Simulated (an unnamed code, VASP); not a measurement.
# Cross-check of CaF2 (Fluorite) between VASP and the unnamed code, part 2 of 2

Wanted: the spread between two codes on one cell, functional and k mesh. The cell is taken from a series of VASP runs on this material, whose earlier steps may have relaxed, scaled or displaced it; both programs get it as it stands.

VASP 6.6.1 and the unnamed code.

So far: Set-up; the unnamed code: zone-centre phonons, PBEsol with D3(BJ).

## 3. VASP: zone-centre phonons, PBEsol with D3(BJ)

Level of this step: PBEsol with D3(BJ); plane waves and PAW (Ca_sv, F) (VASP).

The same cell, functional, mesh and smearing now go to VASP, with its own data sets and cutoff.

Lines of VASP's logs that name or quote its potential files are left out.

Contents of INCAR:

```
SYSTEM = CaF2
PREC = Accurate
ENCUT = 520
EDIFF = 1E-08
NELM = 100
ISMEAR = 0
SIGMA = 0.03
LREAL = .FALSE.
ALGO = Normal
GGA = PS
IVDW = 12
NBANDS = 18
LORBIT = 11
LWAVE = .FALSE.
LCHARG = .FALSE.
KPAR = 2
IBRION = 6
NFREE = 2
POTIM = 0.015
NSW = 1
ISIF = 2
```

Contents of POSCAR:

```
CaF2
1.0
    0.0000000000      2.6947147544      2.6947147544
    2.6947147544      0.0000000000      2.6947147544
    2.6947147544      2.6947147544      0.0000000000
Ca F
1 2
Direct
    0.0000000000      0.0000000000      0.0000000000
    0.7500000000      0.7500000000      0.7500000000
    0.2500000000      0.2500000000      0.2500000000
```

Contents of KPOINTS:

```
Automatic mesh
0
Gamma
8 8 8
0 0 0
```

PAW data sets: Ca_sv and F (PBE family, release 64).

Started as:

```console
$ mpirun -np 2 vasp_std
```

Numbers of over 12 decimals in the logs are rounded to 6 here.

Output:

```text
[banner, memory and clock lines left out]
running    2 mpi-ranks, on    1 nodes
 distrk:  each k-point on    1 cores,    2 groups
 distr:  one band on    1 cores,    1 groups

 POSCAR found type information on POSCAR CaF
 POSCAR found :  2 types and       3 ions
|                                                                             |
|               ----> ADVICE to this user running VASP <----                  |
|                                                                             |
|     You enforced a specific xc type in the INCAR file but a different       |
|     [... a line on the potential file left out ...]
|     I HOPE YOU KNOW WHAT YOU ARE DOING!                                     |
|                                                                             |

 LDA part: xc-table for (Slater+PW92), standard interpolation
 POSCAR, INCAR and KPOINTS ok, starting setup
 FFT: planning ... GRIDC
 FFT: planning ... GRID_SOFT
 FFT: planning ... GRID
 WAVECAR not read
 entering main loop
       N       E                     dE             d eps       ncg     rms          rms(c)
DAV:   1     0.217361002343E+03    0.21736E+03   -0.13772E+04  1044   0.137E+03
DAV:   2    -0.816472180419E+01   -0.22553E+03   -0.21760E+03  1308   0.363E+02
DAV:   3    -0.186097013627E+02   -0.10445E+02   -0.10414E+02  1104   0.836E+01
DAV:   4    -0.189736975615E+02   -0.36400E+00   -0.36369E+00  1754   0.125E+01
DAV:   5    -0.189762517731E+02   -0.25542E-02   -0.25542E-02  1120   0.114E+00    0.736E+00
DAV:   6    -0.178935339702E+02    0.10827E+01   -0.47465E+00  1080   0.155E+01    0.301E+00
DAV:   7    -0.178813827044E+02    0.12151E-01   -0.13430E-01  1248   0.344E+00    0.164E+00
DAV:   8    -0.178899829554E+02   -0.86003E-02   -0.31667E-02  1284   0.200E+00    0.178E-01
DAV:   9    -0.178929164758E+02   -0.29335E-02   -0.70596E-03  1264   0.602E-01    0.136E-01
DAV:  10    -0.178935654941E+02   -0.64902E-03   -0.13422E-03  1118   0.297E-01    0.157E-02
DAV:  11    -0.178935757794E+02   -0.10285E-04   -0.47256E-05  1466   0.573E-02    0.719E-03
DAV:  12    -0.178935811357E+02   -0.53563E-05   -0.11872E-05  1238   0.272E-02    0.402E-03
DAV:  13    -0.178935808908E+02    0.24494E-06   -0.28191E-06  1298   0.136E-02    0.313E-03
DAV:  14    -0.178935806384E+02    0.25238E-06   -0.75239E-07  1198   0.729E-03    0.390E-04
DAV:  15    -0.178935806363E+02    0.20727E-08   -0.21562E-08  1182   0.145E-03
   1 F= -.18338515E+02 E0= -.18338515E+02  d E =-.302191E-25
[...]
2 F= -.18337933E+02 E0= -.18337933E+02  d E =-.300824E-25
[...]
3 F= -.18337933E+02 E0= -.18337933E+02  d E =-.301507E-25
[...]
4 F= -.18337947E+02 E0= -.18337947E+02  d E =-.328152E-25
 Finite differences progress:
  Degree of freedom:   2/  2
  Displacement:        1/  2
  Total:               3/  4
 bond charge predicted
       N       E                     dE             d eps       ncg     rms          rms(c)
DAV:   1    -0.178889666751E+02    0.40459E-02   -0.44056E+00  3438   0.155E+01    0.156E-01
DAV:   2    -0.178933105383E+02   -0.43439E-02   -0.48605E-02  3594   0.165E+00    0.898E-02
DAV:   3    -0.178930728993E+02    0.23764E-03   -0.11088E-03  5386   0.259E-01    0.410E-02
DAV:   4    -0.178930087538E+02    0.64146E-04   -0.29796E-04  3804   0.174E-01    0.135E-02
DAV:   5    -0.178930129969E+02   -0.42431E-05   -0.47401E-05  3562   0.531E-02    0.983E-03
DAV:   6    -0.178930130973E+02   -0.10044E-06   -0.17973E-06  4686   0.137E-02    0.472E-03
DAV:   7    -0.178930127531E+02    0.34415E-06   -0.15949E-06  3918   0.137E-02    0.997E-04
DAV:   8    -0.178930127729E+02   -0.19739E-07   -0.26993E-07  3596   0.449E-03    0.739E-04
DAV:   9    -0.178930127725E+02    0.34561E-09   -0.73660E-09  2438   0.705E-04
   5 F= -.18337947E+02 E0= -.18337947E+02  d E =-.322663E-25
 Finite differences progress:
  Degree of freedom:   2/  2
  Displacement:        2/  2
  Total:               4/  4
```

OUTCAR, selected parts (step 3):

```text
ion  position               nearest neighbor table
   1  0.000  0.000  0.000-   2 2.33   3 2.33   2 2.33   2 2.33   2 2.33   3 2.33   3 2.33   3 2.33

  LATTYP: Found a face centered cubic cell.
 ALAT       =     5.3894295088

 Subroutine GETGRP returns: Found 48 space group operations
 (whereof 48 operations were pure point group operations)

The static configuration has the point symmetry O_h .

 Found     29 irreducible k-points:

   k-points           NKPTS =     29   k-points in BZ     NKDIM =     29   number of bands    NBANDS=     18

   dimension x,y,z NGX =    28 NGY =   28 NGZ =   28
   dimension x,y,z NGXF=    56 NGYF=   56 NGZF=   56

   ENCUT  =  520.0 eV  38.22 Ry    6.18 a.u.   7.09  7.09  7.09*2*pi/ulx,y,z

   NELECT =      24.0000    total number of electrons

 k-points in reciprocal lattice and weights: Automatic mesh
   0.00000000  0.00000000  0.00000000       0.002
   0.12500000  0.00000000  0.00000000       0.016
   0.25000000  0.00000000  0.00000000       0.016
   0.37500000  0.00000000  0.00000000       0.016
   0.50000000  0.00000000  0.00000000       0.008
   0.12500000  0.12500000  0.00000000       0.012
   0.25000000  0.12500000  0.00000000       0.047
   0.37500000  0.12500000  0.00000000       0.047
   0.50000000  0.12500000  0.00000000       0.047
[...]
-0.37500000  0.50000000  0.12500000       0.023
  -0.25000000  0.50000000  0.25000000       0.012

 Edisp (eV)   -0.44493

 average (electrostatic) potential at core
       1 -45.2166       2 -76.5936       3 -76.5934

 E-fermi :  -0.6530

 k-point     1 :       0.0000    0.0000    0.0000
  band No.  band energies     occupation
    ...
      8      -3.1416      2.00000
      9      -3.1328      2.00000
     10      -1.1332      2.00000
     11      -1.1291      2.00000
     12      -1.1260      2.00000
     13       6.4596      0.00000
     14       8.4037      0.00000
     15       8.4040      0.00000
     16      10.6562      0.00000
     17      10.6791      0.00000
    ...

 k-point     2 :       0.1250    0.0000    0.0000
  band No.  band energies     occupation
    ...
      8      -3.0643      2.00000
      9      -2.9931      2.00000
     10      -1.3252      2.00000
     11      -1.2063      2.00000
     12      -1.2031      2.00000
     13       6.8739      0.00000
     14       8.4397      0.00000
     15       8.4443      0.00000
     16      10.5000      0.00000
     17      10.6290      0.00000
    ...

 k-point     3 :       0.2500    0.0000    0.0000
  band No.  band energies     occupation
    ...
      8      -2.8701      2.00000
      9      -2.6573      2.00000
     10      -1.7283      2.00000
     11      -1.3979      2.00000
     12      -1.3961      2.00000
     13       7.8011      0.00000
     14       8.5248      0.00000
     15       8.5389      0.00000
     16      10.2352      0.00000
     17      10.5241      0.00000
    ...

 Edisp (eV)   -0.44493

  Total       0.00499     0.00366     0.00366     0.00000    -0.04794     0.00000
  in kB       0.20439     0.14968     0.14968     0.00000    -1.96266     0.00000
  external pressure =        0.17 kB  Pullay stress =        0.00 kB

  energy-cutoff  :      520.00
  volume of cell :       39.14
      direct lattice vectors                 reciprocal lattice vectors
     0.000000000  2.694714754  2.694714754    -0.185548396  0.185548396  0.185548396
     2.694714754  0.000000000  2.694714754     0.185548396 -0.185548396  0.185548396
     2.694714754  2.694714754  0.000000000     0.185548396  0.185548396 -0.185548396

 POSITION                                       TOTAL-FORCE (eV/Angst)
 -----------------------------------------------------------------------------------
      0.00000      0.00000      0.00000        -0.038508     -0.000000     -0.000000
      4.02707      4.04207      4.04207         0.076298     -0.000000     -0.000000
      1.34736      1.34736      1.34736        -0.037790      0.000000      0.000000
 -----------------------------------------------------------------------------------
    total drift:                               -0.000882      0.000002      0.000002

  FREE ENERGIE OF THE ION-ELECTRON SYSTEM (eV)
  ---------------------------------------------------
  free  energy   TOTEN  =       -18.3379471845 eV

  energy  without entropy=      -18.3379471845  energy(sigma->0) =      -18.33794718

 Eigenvectors and eigenvalues of the dynamical matrix
 ----------------------------------------------------

   1 f  =    9.886999 THz    62.121845 2PiTHz  329.794778 cm-1    40.889323 meV
             X         Y         Z           dx          dy          dz
      0.000000  0.000000  0.000000    -0.000000   -0.000000   -0.000000
      4.042072  4.042072  4.042072    -0.577996   -0.394467    0.101569
      1.347357  1.347357  1.347357     0.577996    0.394467   -0.101569

   2 f  =    9.886999 THz    62.121845 2PiTHz  329.794778 cm-1    40.889323 meV
             X         Y         Z           dx          dy          dz
      0.000000  0.000000  0.000000    -0.000000   -0.000000   -0.000000
      4.042072  4.042072  4.042072     0.084839    0.055870    0.699772
      1.347357  1.347357  1.347357    -0.084839   -0.055870   -0.699772

   3 f  =    9.886999 THz    62.121845 2PiTHz  329.794778 cm-1    40.889323 meV
             X         Y         Z           dx          dy          dz
      0.000000  0.000000  0.000000     0.000000    0.000000   -0.000000
      4.042072  4.042072  4.042072    -0.398401    0.584187    0.001659
      1.347357  1.347357  1.347357     0.398401   -0.584187   -0.001659

   4 f  =    8.034882 THz    50.484650 2PiTHz  268.014801 cm-1    33.229585 meV
             X         Y         Z           dx          dy          dz
      0.000000  0.000000  0.000000     0.104944    0.691242   -0.004306
      4.042072  4.042072  4.042072    -0.075880   -0.499809    0.003113
      1.347357  1.347357  1.347357    -0.075880   -0.499809    0.003113

   5 f  =    8.034882 THz    50.484650 2PiTHz  268.014801 cm-1    33.229585 meV
             X         Y         Z           dx          dy          dz
      0.000000  0.000000  0.000000     0.101095   -0.011039    0.691741
      4.042072  4.042072  4.042072    -0.073098    0.007982   -0.500169
      1.347357  1.347357  1.347357    -0.073098    0.007982   -0.500169

   6 f  =    8.034882 THz    50.484650 2PiTHz  268.014801 cm-1    33.229585 meV
             X         Y         Z           dx          dy          dz
      0.000000  0.000000  0.000000     0.683823   -0.104450   -0.101605
      4.042072  4.042072  4.042072    -0.494444    0.075524    0.073466
      1.347357  1.347357  1.347357    -0.494444    0.075524    0.073466

   7 f/i=    0.017529 THz     0.110141 2PiTHz    0.584719 cm-1     0.072496 meV
             X         Y         Z           dx          dy          dz
      0.000000  0.000000  0.000000    -0.261888    0.642861    0.171162
      4.042072  4.042072  4.042072    -0.181097    0.444543    0.118360
      1.347357  1.347357  1.347357    -0.181097    0.444543    0.118360

   8 f/i=    0.017529 THz     0.110141 2PiTHz    0.584719 cm-1     0.072496 meV
             X         Y         Z           dx          dy          dz
      0.000000  0.000000  0.000000     0.010093    0.187766   -0.689779
      4.042072  4.042072  4.042072     0.006980    0.129841   -0.476987
      1.347357  1.347357  1.347357     0.006980    0.129841   -0.476987

   9 f/i=    0.017529 THz     0.110141 2PiTHz    0.584719 cm-1     0.072496 meV
             X         Y         Z           dx          dy          dz
      0.000000  0.000000  0.000000    -0.665181   -0.250251   -0.077855
      4.042072  4.042072  4.042072    -0.459977   -0.173050   -0.053837
      1.347357  1.347357  1.347357    -0.459977   -0.173050   -0.053837

 ELASTIC MODULI CONTR FROM IONIC RELAXATION (kBar)
 Direction    XX          YY          ZZ          XY          YZ          ZX
 --------------------------------------------------------------------------------
 XX          -0.0000     -0.0000     -0.0000      0.0000     -0.0000      0.0000
 YY          -0.0000     -0.0000     -0.0000      0.0000     -0.0000      0.0000
 ZZ          -0.0000     -0.0000     -0.0000      0.0000     -0.0000      0.0000
 XY           0.0000      0.0000      0.0000   -110.2411     -0.0000      0.0000
 YZ          -0.0000     -0.0000     -0.0000     -0.0000   -110.2411     -0.0000
 ZX           0.0000      0.0000      0.0000      0.0000     -0.0000   -110.2411
 --------------------------------------------------------------------------------

 total charge
# of ion       s       p       d       tot
------------------------------------------
    1        2.024   5.874   0.239   8.137
    2        1.732   4.382   0.000   6.114
    3        1.732   4.382   0.000   6.114
--------------------------------------------------
tot          5.487  14.638   0.239  20.365

[... 3 further parts left out ...]
```

## 4. Differences

Known differences besides the potentials themselves: the cutoff is 420 eV in the unnamed code and 520 eV in VASP; the unnamed code makes its cores anew for this functional, VASP keeps those of its PBE data sets; VASP leaves aspherical gradient terms in its spheres out (LASPH is not set), the unnamed code keeps them; the unnamed code takes the dispersion share of the force constants at frozen C6 weights, VASP differentiates the full forces; VASP uses finite displacements, the unnamed code perturbation theory. Total energies have different zeros and are not compared.

The two programs side by side:

| quantity | unnamed code | VASP | difference |
| --- | --- | --- | --- |
| optical mode 1 to 3 (cm⁻¹) | 260.9 | 268.0 | -2.66 % |
| optical mode 4 to 6 (cm⁻¹) | 327.8 | 329.8 | -0.61 % |

Modes are paired by rising frequency and degeneracy, not by their patterns, so a pair may still set unlike modes beside each other.

## 5. Summary of results

| Quantity | Value |
| --- | --- |
| r.m.s. difference of the optical zone-centre modes, each program's sorted by frequency (zone-centre phonons, PBEsol with D3(BJ)) | 5.2 cm⁻¹ |
| difference in optical mode 1 to 3 (zone-centre phonons, PBEsol with D3(BJ)) | -2.7 % |

In words: The r.m.s. difference of the optical zone-centre modes, each program's sorted by frequency is 5.2 cm⁻¹ (zone-centre phonons, PBEsol with D3(BJ)). Among the rows given in per cent, the largest difference of the zone-centre phonons, PBEsol with D3(BJ) pair is in optical mode 1 to 3, -2.7 %. How closely two codes agree says nothing of how well the functional describes the real material.

[Lines on the potential files, build, host, timing and source positions are cut from VASP's logs without a mark.]

[Logs are printed without paths, hosts, clocks, repeated set-up lines and the standing remarks that a program may print on its own settings, such as how far it seeks lower states.]

[Hosts, paths, dates, database ids (printed as entryN), source tags and the programs' standing remarks are cut or masked in the printed files.]
